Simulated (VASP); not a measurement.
**SnS: what each functional gives, and what it costs**

How far up the ladder of functionals must one climb to get the gap of SnS right? The levels: LDA, PBEsol, PBE, TB-mBJ, AM05, HSE06, B3LYP, PBE + SOC and TB-mBJ + SOC. LASPH is on for some levels and off for others; the table marks which. The start is a cell from a database of measured crystal structures.

Main program and level: VASP 6.6.1; LDA; plane waves and PAW (Sn_d, S), in the first sound run; inputs show where later runs differ.

**Measured values to reproduce.**

“Linear dichroism of the optical properties of SnS and SnSe van der Waals crystals” (2024, arxiv:2409.17412) reports for SnS, orthorhombic (GeS-type, Pnma), by optical absorption (exfoliated Bridgman single crystal, 300 K): band gap (fundamental indirect gap at room temperature) 1.09 eV [room-temperature indirect absorption onset from Tauc extrapolation; 1.16 eV at 20 K].

## 1. The structure

It takes space group Pnma (No. 62, orthorhombic). The conventional cell has a = 11.200 Å, b = 3.987 Å, c = 4.334 Å, α = 90.00°, β = 90.00°, γ = 90.00°. Sn has 3 S at 2.63 to 2.67 Å nearest. S has 3 Sn at 2.63 to 2.67 Å nearest. Farther neighbours and most contacts between anions are not listed.

As a file:

```xyz
8
Lattice="11.2000 0.0000 0.0000 0.0000 3.9870 0.0000 0.0000 0.0000 4.3340" Properties=species:S:1:pos:R:3 pbc="T T T"
Sn    1.3373    0.9968    0.5192
Sn    4.2627    2.9903    2.6862
Sn    6.9373    0.9968    1.6478
Sn    9.8627    2.9903    3.8148
S     9.5290    0.9968    2.0773
S     7.2710    2.9903    4.2443
S     3.9290    0.9968    0.0897
S     1.6710    2.9903    2.2567
```

## 2. Bands with LDA, k 2×4×3

Levels along the symmetry lines show where the bands peak and cross; KPOINTS_OPT computes them in the converged potential. LDA, the lowest rung, knows the local density alone.

The input, INCAR:

```
SYSTEM = SnS
PREC = Accurate
ENCUT = 400
EDIFF = 1E-06
NELM = 100
ISMEAR = 0
SIGMA = 0.02
LREAL = .FALSE.
ALGO = Normal
GGA = CA
NBANDS = 61
LORBIT = 11
LWAVE = .FALSE.
LCHARG = .FALSE.
KPAR = 2
NCORE = 4
```

The input, POSCAR:

```
SnS
1.0
   11.2000000000      0.0000000000      0.0000000000
    0.0000000000      3.9870000000      0.0000000000
    0.0000000000      0.0000000000      4.3340000000
Sn S
4 4
Direct
    0.1194000000      0.2500000000      0.1198000000
    0.3806000000      0.7500000000      0.6198000000
    0.6194000000      0.2500000000      0.3802000000
    0.8806000000      0.7500000000      0.8802000000
    0.8508000000      0.2500000000      0.4793000000
    0.6492000000      0.7500000000      0.9793000000
    0.3508000000      0.2500000000      0.0207000000
    0.1492000000      0.7500000000      0.5207000000
```

The input, KPOINTS:

```
Automatic mesh
0
Gamma
2 4 3
0 0 0
```

The input, KPOINTS_OPT:

```
Line mode
12
Line-mode
Reciprocal
  0.00000000   0.00000000   0.00000000 GAMMA
  0.00000000   0.50000000   0.00000000 X

  0.00000000   0.50000000   0.00000000 X
  0.00000000   0.50000000   0.50000000 S

  0.00000000   0.50000000   0.50000000 S
  0.00000000   0.00000000   0.50000000 Y

  0.00000000   0.00000000   0.50000000 Y
  0.00000000   0.00000000   0.00000000 GAMMA

  0.00000000   0.00000000   0.00000000 GAMMA
  0.50000000   0.00000000   0.00000000 Z

  0.50000000   0.00000000   0.00000000 Z
  0.50000000   0.50000000   0.00000000 U

  0.50000000   0.50000000   0.00000000 U
  0.50000000   0.50000000   0.50000000 R

  0.50000000   0.50000000   0.50000000 R
  0.50000000   0.00000000   0.50000000 T

  0.50000000   0.00000000   0.50000000 T
  0.50000000   0.00000000   0.00000000 Z

  0.00000000   0.00000000   0.50000000 Y
  0.50000000   0.00000000   0.50000000 T

  0.50000000   0.50000000   0.00000000 U
  0.00000000   0.50000000   0.00000000 X

  0.00000000   0.50000000   0.50000000 S
  0.50000000   0.50000000   0.50000000 R
```

Potentials, in the order of the species: Sn_d and S (PBE family, release 64).

The run is started by

```
$ mpirun -np 8 vasp_std
```

Numbers of over 12 decimals in the logs are rounded to 6 here.

The log of the run:

```text
[banner, memory and clock lines left out]
running    8 mpi-ranks, on    1 nodes
 distrk:  each k-point on    4 cores,    2 groups
 distr:  one band on    4 cores,    1 groups

 POSCAR found type information on POSCAR SnS
 POSCAR found :  2 types and       8 ions
|                                                                             |
|               ----> ADVICE to this user running VASP <----                  |
|                                                                             |
|     You enforced a specific xc type in the INCAR file but a different       |
|     [... a line on the potential file left out ...]
|     I HOPE YOU KNOW WHAT YOU ARE DOING!                                     |
|                                                                             |

 LDA part: xc-table for (Slater(with rela. corr.)+CA(PZ))
 , standard interpolation
 POSCAR, INCAR and KPOINTS ok, starting setup
 FFT: planning ... GRIDC
 FFT: planning ... GRID_SOFT
 FFT: planning ... GRID
 WAVECAR not read
 entering main loop
       N       E                     dE             d eps       ncg     rms          rms(c)
DAV:   1     0.813938574904E+03    0.81394E+03   -0.30377E+04  1625   0.150E+03
DAV:   2     0.107397800450E+03   -0.70654E+03   -0.66331E+03  1480   0.470E+02
DAV:   3    -0.320164540759E+02   -0.13941E+03   -0.13367E+03  1665   0.168E+02
DAV:   4    -0.415736851422E+02   -0.95572E+01   -0.94435E+01  1752   0.469E+01
DAV:   5    -0.418753604277E+02   -0.30168E+00   -0.30137E+00  1744   0.895E+00    0.108E+01
DAV:   6    -0.407035729315E+02    0.11718E+01   -0.14442E+00  2026   0.740E+00    0.687E+00
DAV:   7    -0.406887226248E+02    0.14850E-01   -0.74999E-01  1947   0.293E+00    0.212E+00
DAV:   8    -0.406758960931E+02    0.12827E-01   -0.66168E-02  2017   0.145E+00    0.589E-01
DAV:   9    -0.406752297073E+02    0.66639E-03   -0.88281E-03  1715   0.481E-01    0.135E-01
DAV:  10    -0.406751539228E+02    0.75785E-04   -0.81759E-04  1937   0.174E-01    0.622E-02
DAV:  11    -0.406751837465E+02   -0.29824E-04   -0.18989E-04  1867   0.508E-02    0.323E-02
DAV:  12    -0.406751755848E+02    0.81617E-05   -0.37880E-05  1993   0.327E-02    0.802E-03
DAV:  13    -0.406751756757E+02   -0.90884E-07   -0.49085E-06  1488   0.135E-02
   1 F= -.40675176E+02 E0= -.40675176E+02  d E =-.190937E-25
 Start KPOINTS_OPT (optional k-point list driver)
k-point batch [1-12\144]
       N       E                     dE             ncg
DAV:   1     0.333561683893E+04   -0.74604E+04     1627
DAV:   2    -0.515325591805E+04   -0.84889E+04     1464
DAV:   3    -0.683121305146E+04   -0.16780E+04     1654
DAV:   4    -0.695122921797E+04   -0.12002E+03     1736
DAV:   5    -0.695493737974E+04   -0.37082E+01     1742
DAV:   6    -0.695510156263E+04   -0.16418E+00     2012
DAV:   7    -0.695510726282E+04   -0.57002E-02     2046
DAV:   8    -0.695510734409E+04   -0.81278E-04     2007
DAV:   9    -0.695510734576E+04   -0.16704E-05     1294
DAV:  10    -0.695510734597E+04   -0.20160E-06     1009
[...]
k-point batch [133-144\144]
       N       E                     dE             ncg
DAV:   1     0.295857949234E+04   -0.25317E+05     1633
DAV:   2    -0.553328119259E+04   -0.84919E+04     1488
DAV:   3    -0.713128870523E+04   -0.15980E+04     1741
DAV:   4    -0.723147068041E+04   -0.10018E+03     1744
DAV:   5    -0.723447247311E+04   -0.30018E+01     1768
DAV:   6    -0.723459998435E+04   -0.12751E+00     1911
DAV:   7    -0.723460601742E+04   -0.60331E-02     2096
DAV:   8    -0.723460606472E+04   -0.47296E-04     1941
DAV:   9    -0.723460606645E+04   -0.17361E-05     1240
DAV:  10    -0.723460606670E+04   -0.24564E-06      964
```

It took 70 s on 8 MPI ranks of AMD EPYC 9R45, shared host; peak memory 1.3 GiB.

The logs omit lines about the potential files and the build; timing stands in the text.

Parts of OUTCAR (step 2):

```text
ion  position               nearest neighbor table
   1  0.119  0.250  0.120-   7 2.63   8 2.67   8 2.67   4 3.49   4 3.49
   2  0.381  0.750  0.620-   8 2.63   7 2.67   7 2.67   3 3.49   3 3.49
   3  0.619  0.250  0.380-   5 2.63   6 2.67   6 2.67   2 3.49   2 3.49
   4  0.881  0.750  0.880-   6 2.63   5 2.67   5 2.67   1 3.49   1 3.49
   5  0.851  0.250  0.479-   3 2.63   4 2.67   4 2.67
   6  0.649  0.750  0.979-   4 2.63   3 2.67   3 2.67
   7  0.351  0.250  0.021-   1 2.63   2 2.67   2 2.67
   8  0.149  0.750  0.521-   2 2.63   1 2.67   1 2.67

  LATTYP: Found a simple orthorhombic cell.
 ALAT       =     3.9870000000
 B/A-ratio  =     1.0870328568
 C/A-ratio  =     2.8091296714

 Subroutine GETGRP returns: Found  8 space group operations
 (whereof  2 operations were pure point group operations)

The static configuration has the point symmetry S_2 .
 The point group associated with its full space group is D_2h.

 Found     12 irreducible k-points:

   k-points           NKPTS =     12   k-points in BZ     NKDIM =     12   number of bands    NBANDS=     61

   dimension x,y,z NGX =    80 NGY =   28 NGZ =   28
   dimension x,y,z NGXF=   160 NGYF=   56 NGZF=   56

   ENCUT  =  400.0 eV  29.40 Ry    5.42 a.u.  18.26  6.50  7.07*2*pi/ulx,y,z

   NELECT =      80.0000    total number of electrons

 k-points in reciprocal lattice and weights: Automatic mesh
   0.00000000  0.00000000  0.00000000       0.042
   0.50000000  0.00000000  0.00000000       0.042
   0.00000000  0.25000000  0.00000000       0.083
   0.50000000  0.25000000  0.00000000       0.083
   0.00000000  0.50000000  0.00000000       0.042
   0.50000000  0.50000000  0.00000000       0.042
   0.00000000  0.00000000  0.33333333       0.083
   0.50000000  0.00000000  0.33333333       0.083
   0.00000000  0.25000000  0.33333333       0.167
   0.50000000  0.25000000  0.33333333       0.167
   0.00000000  0.50000000  0.33333333       0.083
   0.50000000  0.50000000  0.33333333       0.083

 average (electrostatic) potential at core
       1-100.4347       2-100.4347       3-100.4347       4-100.4347       5 -85.2598
       6 -85.2598       7 -85.2598       8 -85.2598

 E-fermi :   5.9434

 k-point     1 :       0.0000    0.0000    0.0000
  band No.  band energies     occupation
    ...
     36       3.8264      2.00000
     37       4.0534      2.00000
     38       4.7258      2.00000
     39       5.1523      2.00000
     40       5.3972      2.00000
     41       6.7584      0.00000
     42       8.7753      0.00000
     43       8.8082      0.00000
     44       8.8699      0.00000
     45       9.2033      0.00000
    ...

 k-point     2 :       0.5000    0.0000    0.0000
  band No.  band energies     occupation
    ...
     36       3.6638      2.00000
     37       3.8322      2.00000
     38       3.8322      2.00000
     39       5.3162      2.00000
     40       5.3162      2.00000
     41       8.5020      0.00000
     42       8.5020      0.00000
     43       8.5434      0.00000
     44       8.5434      0.00000
     45       9.8988      0.00000
    ...

 k-point     3 :       0.0000    0.2500    0.0000
  band No.  band energies     occupation
    ...
     36       3.9294      2.00000
     37       4.2010      2.00000
     38       5.1149      2.00000
     39       5.1249      2.00000
     40       5.6572      2.00000
     41       7.0253      0.00000
     42       7.2415      0.00000
     43       8.3738      0.00000
     44       8.5385      0.00000
     45       8.6737      0.00000
    ...

  Total       -1.9184609     -3.0334964     -3.3538544      0.0000000      0.0000000      0.0000000
  in kB      -15.8821897    -25.1131329    -27.7652518      0.0000000      0.0000000      0.0000000
  external PRESSURE =     -22.9201915 kB  Pullay stress =       0.0000000 kB

  energy-cutoff  :      400.00
  volume of cell :      193.53
      direct lattice vectors                 reciprocal lattice vectors
    11.200000000  0.000000000  0.000000000     0.089285714  0.000000000  0.000000000
     0.000000000  3.987000000  0.000000000     0.000000000  0.250815149  0.000000000
     0.000000000  0.000000000  4.334000000     0.000000000  0.000000000  0.230733733

 POSITION                                       TOTAL-FORCE (eV/Angst)
 -----------------------------------------------------------------------------------
      1.33728      0.99675      0.51921         0.008691      0.000000      0.051813
      4.26272      2.99025      2.68621        -0.008691      0.000000      0.051813
      6.93728      0.99675      1.64779         0.008691     -0.000000     -0.051813
      9.86272      2.99025      3.81479        -0.008691     -0.000000     -0.051813
      9.52896      0.99675      2.07729         0.121154     -0.000000      0.045761
      7.27104      2.99025      4.24429        -0.121154     -0.000000      0.045761
      3.92896      0.99675      0.08971         0.121154     -0.000000     -0.045761
      1.67104      2.99025      2.25671        -0.121154     -0.000000     -0.045761
 -----------------------------------------------------------------------------------
    total drift:                                0.000000      0.000000      0.000000

  FREE ENERGIE OF THE ION-ELECTRON SYSTEM (eV)
  ---------------------------------------------------
  free  energy   TOTEN  =       -40.6751756757 eV

  energy  without entropy=      -40.6751756757  energy(sigma->0) =      -40.67517568

 total charge
# of ion       s       p       d       tot
------------------------------------------
    1        1.333   0.765  10.014  12.112
    2        1.333   0.765  10.014  12.112
    3        1.333   0.765  10.014  12.112
    4        1.333   0.765  10.014  12.112
    5        1.346   2.305   0.000   3.651
    6        1.346   2.305   0.000   3.651
    7        1.346   2.305   0.000   3.651
    8        1.346   2.305   0.000   3.651
--------------------------------------------------
tot         10.717  12.280  40.056  63.053

[... 3 further parts left out ...]
```

Spin-orbit coupling is off here; with elements this heavy it splits and shifts levels by tenths of an eV or more. The PAW data sets were made with PBE, though LDA sets exist; this is a small mismatch. At this level the cell is under a tension of 2.3 GPa, so at these settings it is away from equilibrium.

Numbers from this step:

- SCF cycles: 13
- electrons: 80
- bands: 61
- irreducible k-points: 12
- symmetry operations: 8
- free energy (TOTEN): -40.68 eV
- Fermi energy: 5.943 eV
- pressure: -2.292 GPa
- metallic: no
- least gap on mesh and path: 0.7203 eV
- least direct gap on mesh and path: 0.8524 eV
- valence top at k: 0, 0, 0.4545
- conduction bottom at k: 0, 0.3182, 0
- least direct gap at k: 0, 0.3182, 0

The electronic bands at the labelled points (eV, zero at the valence-band top; v1 is the highest filled band, c1 the lowest empty one):

```csv
point,v4,v3,v2,v1,c1,c2,c3,c4
Γ,-1.85,-1.18,-0.75,-0.51,0.85,2.87,2.90,2.96
0.45 of the way,-1.76,-0.78,-0.74,-0.36,1.26,1.34,2.62,2.81
X,-1.01,-1.01,-0.92,-0.92,1.21,1.21,1.60,1.60
0.45 of the way,-2.08,-2.08,-0.84,-0.84,1.25,1.25,2.71,2.71
S,-2.39,-2.39,-1.44,-1.44,2.75,2.75,2.97,2.97
0.55 of the way,-1.39,-1.39,-0.82,-0.82,1.51,1.51,2.89,2.89
Y,-0.97,-0.97,-0.12,-0.12,1.42,1.42,1.93,1.93
0.45 of the way,-1.37,-0.95,-0.57,-0.18,1.28,1.41,2.22,2.44
Γ,-1.85,-1.18,-0.75,-0.51,0.85,2.87,2.90,2.96
0.55 of the way,-1.92,-1.79,-0.68,-0.53,1.66,2.65,2.72,3.08
Z,-2.07,-2.07,-0.59,-0.59,2.60,2.60,2.64,2.64
0.55 of the way,-1.61,-1.61,-0.51,-0.51,1.59,1.59,2.58,2.58
U,-1.09,-1.09,-1.09,-1.09,1.59,1.59,1.59,1.59
0.45 of the way,-1.52,-1.52,-1.52,-1.52,2.28,2.28,2.28,2.28
R,-1.63,-1.63,-1.63,-1.63,2.60,2.60,2.60,2.60
0.55 of the way,-1.59,-1.59,-1.15,-1.15,2.46,2.46,2.94,2.94
T,-0.75,-0.75,-0.07,-0.07,1.38,1.38,1.87,1.87
0.45 of the way,-1.13,-1.13,-0.65,-0.65,1.88,1.88,2.70,2.70
Z,-2.07,-2.07,-0.59,-0.59,2.60,2.60,2.64,2.64
jump to Y,-0.97,-0.97,-0.12,-0.12,1.42,1.42,1.93,1.93
0.55 of the way,-0.82,-0.82,-0.08,-0.08,1.37,1.37,1.92,1.92
T,-0.75,-0.75,-0.07,-0.07,1.38,1.38,1.87,1.87
jump to U,-1.09,-1.09,-1.09,-1.09,1.59,1.59,1.59,1.59
0.55 of the way,-1.08,-1.08,-0.97,-0.97,1.32,1.32,1.67,1.67
X,-1.01,-1.01,-0.92,-0.92,1.21,1.21,1.60,1.60
jump to S,-2.39,-2.39,-1.44,-1.44,2.75,2.75,2.97,2.97
```

Of the projections kept (Sn, S), the largest for each band there; the rest of the weight can lie on other orbitals:

```csv
point,v4,v3,v2,v1,c1,c2,c3,c4
Γ,S 0.84,S 0.57,S 0.73,S 0.68,Sn 0.92,Sn 0.75,Sn 0.72,Sn 0.73
X,Sn 0.53,Sn 0.53,Sn 0.53,Sn 0.53,Sn 0.73,Sn 0.73,Sn 0.61,Sn 0.61
S,S 0.52,S 0.52,S 0.65,S 0.65,Sn 0.68,Sn 0.68,Sn 0.52,Sn 0.52
Y,S 0.55,S 0.55,Sn 0.57,Sn 0.57,Sn 0.71,Sn 0.71,Sn 0.56,Sn 0.56
Γ,S 0.84,S 0.57,S 0.73,S 0.68,Sn 0.92,Sn 0.75,Sn 0.72,Sn 0.73
Z,S 0.81,S 0.81,S 0.72,S 0.72,Sn 0.69,Sn 0.69,Sn 0.77,Sn 0.77
```

Force by atom:

```csv
atom,x (eV/Å),y (eV/Å),z (eV/Å),size
Sn1,0.009,0.000,0.052,0.053
Sn2,-0.009,0.000,0.052,0.053
Sn3,0.009,0.000,-0.052,0.053
Sn4,-0.009,0.000,-0.052,0.053
S5,0.121,0.000,0.046,0.130
S6,-0.121,0.000,0.046,0.130
S7,0.121,0.000,-0.046,0.130
S8,-0.121,0.000,-0.046,0.130
```

The gap is 0.72 eV, indirect.

(Part 1 of 6 ends here.)

[Lines on the potential files, build, host, timing and source positions are cut from VASP's logs without a mark.]

[Logs are printed without paths, hosts, clocks, repeated set-up lines and the standing remarks that a program may print on its own settings, such as how far it seeks lower states.]

[Hosts, paths, dates, database ids (printed as entryN), source tags and the programs' standing remarks are cut or masked in the printed files.]

[A measured line is paired with the nearest computed mode of its activity, which favours agreement.]

[In band tables of VASP the shares of atoms and orbitals are scaled to a sum of 1 inside the atoms' spheres.]
